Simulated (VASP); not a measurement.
# FeP: the relaxed cell at several levels

How close do the usual functionals, with and without dispersion, come to the cell of FeP? The levels: LDA, PBEsol, r2SCAN, r2SCAN + rVV10, rev-vdW-DF2 and AM05. The start is a cell from a database of measured crystal structures.

Calculated with VASP 6.6.1; LDA, spin-polarised from a ferromagnetic start; plane waves and PAW (Fe, P), in the first sound run; inputs show where later runs differ.

Experimental background.

“Lattice dynamics in the double-helix antiferromagnet FeP” (2020, arxiv:2009.07267) quotes from earlier work for FeP, orthorhombic MnP-type (bulk crystal, 300 K): lattice constant a (a, Pnma setting) 5.197 Å [room-temperature value cited from earlier work]; lattice constant b (b, Pnma setting) 3.099 Å [room-temperature value cited from earlier work]; lattice constant c (c, Pnma setting) 5.794 Å [room-temperature value cited from earlier work].

Report form: the programs' logs are mostly left out.

## 1. Starting point

Before any relaxation, the start is as follows. It takes space group Pnma (No. 62, orthorhombic). The conventional cell has a = 5.187 Å, b = 3.093 Å, c = 5.793 Å, α = 90.00°, β = 90.00°, γ = 90.00°. Nearest to Fe lie 6 P at 2.26 to 2.35 Å. Nearest to P lie 6 Fe at 2.26 to 2.35 Å. Farther neighbours are not listed.

Coordinates:

```cif
data_structure
_symmetry_space_group_name_H-M 'P 1'
_symmetry_Int_Tables_number 1
_cell_length_a 5.1870
_cell_length_b 3.0930
_cell_length_c 5.7930
_cell_angle_alpha 90.000
_cell_angle_beta 90.000
_cell_angle_gamma 90.000
_cell_volume 92.94
loop_
_atom_site_label
_atom_site_type_symbol
_atom_site_fract_x
_atom_site_fract_y
_atom_site_fract_z
_atom_site_occupancy
Fe1 Fe 0.99500 0.75000 0.20000 1
Fe2 Fe 0.00500 0.25000 0.80000 1
Fe3 Fe 0.50500 0.25000 0.70000 1
Fe4 Fe 0.49500 0.75000 0.30000 1
P5 P 0.81000 0.75000 0.57000 1
P6 P 0.19000 0.25000 0.43000 1
P7 P 0.69000 0.25000 0.07000 1
P8 P 0.31000 0.75000 0.93000 1
```

## 2. Relaxation with LDA

The start need not lie at this functional's minimum. ISIF = 3 frees volume, shape and positions, and EDIFFG sets the threshold on forces and stress at which the search stops. LDA, the lowest rung, knows the local density alone.

File INCAR:

```
SYSTEM = FeP
PREC = Accurate
ENCUT = 520
EDIFF = 1E-06
NELM = 100
ISMEAR = -1
SIGMA = 0.05
LREAL = .FALSE.
ALGO = Normal
GGA = CA
NBANDS = 45
ISPIN = 2
MAGMOM = 3 3 3 3 0 0 0 0
LASPH = .TRUE.
LMAXMIX = 4
LORBIT = 11
LWAVE = .FALSE.
LCHARG = .FALSE.
KPAR = 8
IBRION = 2
NSW = 60
ISIF = 3
EDIFFG = -0.01
```

File POSCAR:

```
FeP
1.0
    5.1870000000      0.0000000000      0.0000000000
    0.0000000000      3.0930000000      0.0000000000
    0.0000000000      0.0000000000      5.7930000000
Fe P
4 4
Direct
    0.9950000000      0.7500000000      0.2000000000
    0.0050000000      0.2500000000      0.8000000000
    0.5050000000      0.2500000000      0.7000000000
    0.4950000000      0.7500000000      0.3000000000
    0.8100000000      0.7500000000      0.5700000000
    0.1900000000      0.2500000000      0.4300000000
    0.6900000000      0.2500000000      0.0700000000
    0.3100000000      0.7500000000      0.9300000000
```

File KPOINTS:

```
Automatic mesh
0
Gamma
5 9 5
0 0 0
```

Potentials, in the order of the species: Fe and P (PBE family, release 64).

The run is started by

```console
$ mpirun -np 8 vasp_std
```

Wall time 3.6 min (8 MPI ranks of Intel Xeon 6975P-C (Granite Rapids), shared host); peak memory 3.4 GiB.

The magnetic state follows from one typed start and may not be the lowest. Experiment finds antiferromagnetic order in this phase (below 120 K, arxiv:2003.10968), so this ferromagnetic run describes another state. The PAW data sets were made with PBE, though LDA sets exist; this is a small mismatch. The run keeps the 8 symmetry operations of its start, so it cannot find a distortion of lower symmetry.

Step by step:

```
step  energy less that of the first step (eV)  largest force (eV/Å)  pressure (GPa)  volume (Å³)
   1                                   0.0000                0.3096          -16.48        92.94
   2                                   0.5162                0.4750           35.50        77.77
   3                                  -0.3720                0.1107           -0.56        86.54
   4                                  -0.3724                0.1106           -0.10        86.38
   5                                  -0.3723                0.1107            0.30        86.25
   6                                  -0.3760                0.0577            0.30        86.23
   7                                  -0.3788                0.0551            0.36        86.17
   8                                  -0.3790                0.0314           -0.90        86.54
   9                                  -0.3796                0.0356           -0.33        86.37
  10                                  -0.3798                0.0208            0.22        86.17
  11                                  -0.3799                0.0115            0.02        86.25
  12                                  -0.3799                0.0116           -0.14        86.25
  13                                  -0.3798                0.0078            0.29        86.16
  14                                  -0.3799                0.0093            0.08        86.23
```

```
conventional cell, symmetrised  before  after  change
                         a (Å)   5.187  5.065  -2.4 %
                         b (Å)   3.093  3.000  -3.0 %
                         c (Å)   5.793  5.675  -2.0 %
              volume (Å³/atom)   11.62  10.78  -7.2 %
```

The atoms that moved most (Å, as changes of fractional coordinates times the final cell):

```
atom      dx     dy      dz  length
 Fe2  -0.014  0.000  -0.009   0.017
 Fe3  -0.014  0.000   0.009   0.017
 Fe1   0.014  0.000   0.009   0.017
 Fe4   0.014  0.000  -0.009   0.017
  P7   0.006  0.000  -0.015   0.016
  P6   0.006  0.000   0.015   0.016
  P5  -0.006  0.000  -0.015   0.016
  P8  -0.006  0.000   0.015   0.016
```

Final coordinates:

```xyz
8
Lattice="5.0650 0.0000 0.0000 0.0000 2.9998 0.0000 0.0000 0.0000 5.6752" Properties=species:S:1:pos:R:3 pbc="T T T"
Fe    5.0535    2.2499    1.1445
Fe    0.0115    0.7500    4.5306
Fe    2.5439    0.7500    3.9821
Fe    2.5210    2.2499    1.6931
P     4.0963    2.2499    3.2200
P     0.9686    0.7500    2.4551
P     3.5011    0.7500    0.3825
P     1.5639    2.2499    5.2927
```

Numbers from this step:

| Property | Result |
| --- | --- |
| electrons | 52 |
| bands | 45 |
| irreducible k-points | 45 |
| symmetry operations | 8 |
| free energy (TOTEN) | -67.8104 eV |
| energy at zero smearing | -67.7922 eV |
| Fermi energy | 9.881 eV |
| pressure | 0.08003 GPa |
| moment of the cell, from the last line of the log | 1.153 μB |
| metallic | yes |
| SCF cycles over all ionic steps | 104 |

Spin moment in the PAW sphere by atom:

```
atom  spin moment in the PAW sphere (μB)
 Fe1                               0.304
 Fe2                               0.304
 Fe3                               0.304
 Fe4                               0.304
  P5                              -0.010
  P6                              -0.010
  P7                              -0.010
  P8                              -0.010
```

It ends with a largest force of 0.009 eV/Å and a pressure of 0.08 GPa. The volume lies -7.2 % from that of the database's start, which holds the thermal and zero-point expansion of its experiment. LDA is known to overbind. The conventional cell has a = 5.065, b = 3.000 and c = 5.675 Å.

## 3. Relaxation with PBEsol

This step: PBEsol, spin-polarised from a ferromagnetic start; plane waves and PAW (Fe, P) (VASP 6.6.1).

PBEsol restores the gradient expansion of exchange and is tuned for the cells of solids.

Edit INCAR of step 2 so:

```diff
@@ -9,3 +9,3 @@
 ALGO = Normal
-GGA = CA
+GGA = PS
 NBANDS = 45
```

POSCAR is that of step 2.

KPOINTS is that of step 2.

The run is started by

```console
$ mpirun -np 8 vasp_std
```

Elapsed: 4.6 min, on 8 MPI ranks; peak memory 3.7 GiB; 36 min of CPU time.

The PAW data sets were made with PBE, which is usual practice but a small mismatch for other functionals.

Relaxation path:

```
step  energy less that of the first step (eV)  largest force (eV/Å)  pressure (GPa)  volume (Å³)
   1                                   0.0000                0.2565          -12.64        92.94
   2                                   0.2377                0.3647           23.66        81.14
   3                                  -0.2234                0.1538           -0.24        87.82
   4                                  -0.2235                0.1548            0.01        87.72
   5                                  -0.2235                0.1559            0.30        87.62
   6                                  -0.2301                0.0787            0.34        87.55
   7                                  -0.2337                0.0534            0.40        87.44
   8                                  -0.2340                0.0395           -0.76        87.83
   9                                  -0.2345                0.0430           -0.27        87.65
  10                                  -0.2348                0.0135            0.11        87.53
  11                                  -0.2348                0.0141            0.04        87.55
  12                                  -0.2349                0.0026            0.00        87.58
```

```
conventional cell, symmetrised  before  after  change
                         a (Å)   5.187  5.100  -1.7 %
                         b (Å)   3.093  3.009  -2.7 %
                         c (Å)   5.793  5.708  -1.5 %
              volume (Å³/atom)   11.62  10.95  -5.8 %
```

The atoms that moved most (Å, as changes of fractional coordinates times the final cell):

```
atom      dx     dy      dz  length
  P6   0.002  0.000   0.018   0.019
  P7   0.002  0.000  -0.018   0.019
  P5  -0.002  0.000  -0.018   0.019
  P8  -0.002  0.000   0.018   0.019
 Fe3  -0.015  0.000   0.007   0.017
 Fe4   0.015  0.000  -0.007   0.017
 Fe1   0.015  0.000   0.007   0.017
 Fe2  -0.015  0.000  -0.007   0.017
```

The relaxed structure:

```
Fe P
1.0
     5.09954    0.00000    0.00000
     0.00000    3.00881    0.00000
     0.00000    0.00000    5.70769
Fe P
4 4
Direct
  0.99792 0.75000 0.20129
  0.00208 0.25000 0.79871
  0.50208 0.25000 0.70129
  0.49792 0.75000 0.29871
  0.80962 0.75000 0.56677
  0.19038 0.25000 0.43323
  0.69038 0.25000 0.06677
  0.30962 0.75000 0.93323
```

Numbers from this step:

| Item | Value |
| --- | --- |
| free energy (TOTEN) | -64.7899 eV |
| energy at zero smearing | -64.7764 eV |
| Fermi energy | 9.880 eV |
| pressure | -0.003349 GPa |
| moment of the cell, from the last line of the log | 1.394 μB |
| SCF cycles over all ionic steps | 96 |

Spin moment in the PAW sphere by atom:

```
atom  spin moment in the PAW sphere (μB)
 Fe1                               0.374
 Fe2                               0.374
 Fe3                               0.374
 Fe4                               0.374
  P5                              -0.014
  P6                              -0.014
  P7                              -0.014
  P8                              -0.014
```

It ends at 10.95 Å³/atom, -5.8 % from the start, with 0.00 GPa left. The conventional cell has a = 5.100, b = 3.009 and c = 5.708 Å.

## 4. Relaxation with r2SCAN

This step: r2SCAN, spin-polarised from a ferromagnetic start; plane waves and PAW (Fe, P) (VASP 6.6.1).

r2SCAN adds the kinetic-energy density, costs more than a GGA and is run with LASPH.

Edit INCAR of step 3 so:

```diff
@@ -9,3 +9,4 @@
 ALGO = Normal
-GGA = PS
+METAGGA = R2SCAN
+LASPH = .TRUE.
 NBANDS = 45
@@ -13,3 +14,2 @@
 MAGMOM = 3 3 3 3 0 0 0 0
-LASPH = .TRUE.
 LMAXMIX = 4
```

POSCAR is that of step 3.

KPOINTS is that of step 3.

The run is started by

```console
$ mpirun -np 8 vasp_std
```

Run time: 11 min. Hardware: 8 MPI ranks; peak memory 3.9 GiB.

The steps of the relaxation:

```
step  energy less that of the first step (eV)  largest force (eV/Å)  pressure (GPa)  volume (Å³)
   1                                   0.0000                0.3198           -8.96        92.94
   2                                   0.0873                0.2746           14.82        84.47
   3                                  -0.1230                0.1848            0.11        89.11
   4                                  -0.1231                0.1823            0.30        89.03
   5                                  -0.1309                0.1117            0.21        89.07
   6                                  -0.1334                0.0480            0.14        89.10
   7                                  -0.1353                0.0316           -0.29        89.25
   8                                  -0.1353                0.0310           -0.36        89.26
   9                                  -0.1353                0.0095            0.46        88.97
  10                                  -0.1356                0.0161            0.11        89.11
  11                                  -0.1356                0.0176            0.09        89.12
  12                                  -0.1357                0.0076           -0.01        89.15
```

```
conventional cell, symmetrised  before  after  change
                         a (Å)   5.187  5.127  -1.2 %
                         b (Å)   3.093  3.046  -1.5 %
                         c (Å)   5.793  5.708  -1.5 %
              volume (Å³/atom)   11.62  11.14  -4.1 %
```

The atoms that moved most (Å, as changes of fractional coordinates times the final cell):

```
atom      dx     dy      dz  length
 Fe2  -0.029  0.000  -0.008   0.030
 Fe1   0.029  0.000   0.008   0.030
 Fe4   0.029  0.000  -0.008   0.030
 Fe3  -0.029  0.000   0.008   0.030
  P6   0.001  0.000   0.014   0.014
  P7   0.001  0.000  -0.014   0.014
  P5  -0.001  0.000  -0.014   0.014
  P8  -0.001  0.000   0.014   0.014
```

Final coordinates:

```xyz
8
Lattice="5.1272 0.0000 0.0000 0.0000 3.0464 0.0000 0.0000 0.0000 5.7077" Properties=species:S:1:pos:R:3 pbc="T T T"
Fe    5.1305    2.2848    1.1494
Fe   -0.0033    0.7616    4.5582
Fe    2.5603    0.7616    4.0032
Fe    2.5669    2.2848    1.7044
P     4.1520    2.2848    3.2394
P     0.9752    0.7616    2.4683
P     3.5388    0.7616    0.3855
P     1.5884    2.2848    5.3221
```

It ends at 11.14 Å³/atom, -4.1 % from the start, with -0.01 GPa left. The conventional cell has a = 5.127, b = 3.046 and c = 5.708 Å.

## 5. Relaxation with r2SCAN + rVV10

This step: r2SCAN with rVV10, spin-polarised from a ferromagnetic start; plane waves and PAW (Fe, P) (VASP 6.6.1).

LUSE_VDW switches on a nonlocal correlation term for dispersion.

Edit INCAR of step 4 so:

```diff
@@ -10,2 +10,6 @@
 METAGGA = R2SCAN
+LUSE_VDW = .TRUE.
+IVDW_NL = 2
+BPARAM = 11.95
+CPARAM = 0.0093
 LASPH = .TRUE.
```

POSCAR is that of step 4.

KPOINTS is that of step 4.

The run is started by

```console
$ mpirun -np 8 vasp_std
```

Elapsed: 13 min, on 8 MPI ranks; peak memory 5.3 GiB.

Step by step:

```
step  energy less that of the first step (eV)  largest force (eV/Å)  pressure (GPa)  volume (Å³)
   1                                   0.0000                0.3091          -10.08        92.94
   2                                   0.1252                0.3193           17.39        83.44
   3                                  -0.1512                0.1755            0.04        88.70
   4                                  -0.1512                0.1721            0.22        88.62
   5                                  -0.1590                0.1036            0.20        88.62
   6                                  -0.1615                0.0443            0.17        88.61
   7                                  -0.1630                0.0307           -0.34        88.77
   8                                  -0.1630                0.0301           -0.35        88.77
   9                                  -0.1631                0.0125            0.38        88.50
  10                                  -0.1633                0.0166            0.09        88.62
  11                                  -0.1633                0.0176            0.07        88.63
  12                                  -0.1634                0.0078            0.00        88.66
```

```
conventional cell, symmetrised  before  after  change
                         a (Å)   5.187  5.121  -1.3 %
                         b (Å)   3.093  3.038  -1.8 %
                         c (Å)   5.793  5.700  -1.6 %
              volume (Å³/atom)   11.62  11.08  -4.6 %
```

The atoms that moved most (Å, as changes of fractional coordinates times the final cell):

```
atom      dx     dy      dz  length
 Fe3  -0.027  0.000   0.006   0.027
 Fe1   0.027  0.000   0.006   0.027
 Fe4   0.027  0.000  -0.006   0.027
 Fe2  -0.027  0.000  -0.006   0.027
  P7   0.000  0.000  -0.015   0.015
  P6   0.000  0.000   0.015   0.015
  P8   0.000  0.000   0.015   0.015
  P5   0.000  0.000  -0.015   0.015
```

The relaxed structure:

```
Fe P
1.0
     5.12056    0.00000    0.00000
     0.00000    3.03791    0.00000
     0.00000    0.00000    5.69956
Fe P
4 4
Direct
  0.00019 0.75000 0.20112
  0.99981 0.25000 0.79888
  0.49981 0.25000 0.70112
  0.50019 0.75000 0.29888
  0.80996 0.75000 0.56744
  0.19004 0.25000 0.43256
  0.69004 0.25000 0.06744
  0.30996 0.75000 0.93256
```

It ends at 11.08 Å³/atom, -4.6 % from the start, with 0.00 GPa left. The conventional cell has a = 5.121, b = 3.038 and c = 5.700 Å. Against plain r2SCAN, the dispersion term moves a by -0.1 %, b by -0.3 % and c by -0.1 %.

(Continued in part 2 of 2.)

[Lines on the potential files, build, host, timing and source positions are cut from VASP's logs without a mark.]

[Logs are printed without paths, hosts, clocks, repeated set-up lines and the standing remarks that a program may print on its own settings, such as how far it seeks lower states.]

[Hosts, paths, dates, database ids (printed as entryN), source tags and the programs' standing remarks are cut or masked in the printed files.]

[A measured line is paired with the nearest computed mode of its activity, which favours agreement.]

[In band tables of VASP the shares of atoms and orbitals are scaled to a sum of 1 inside the atoms' spheres.]
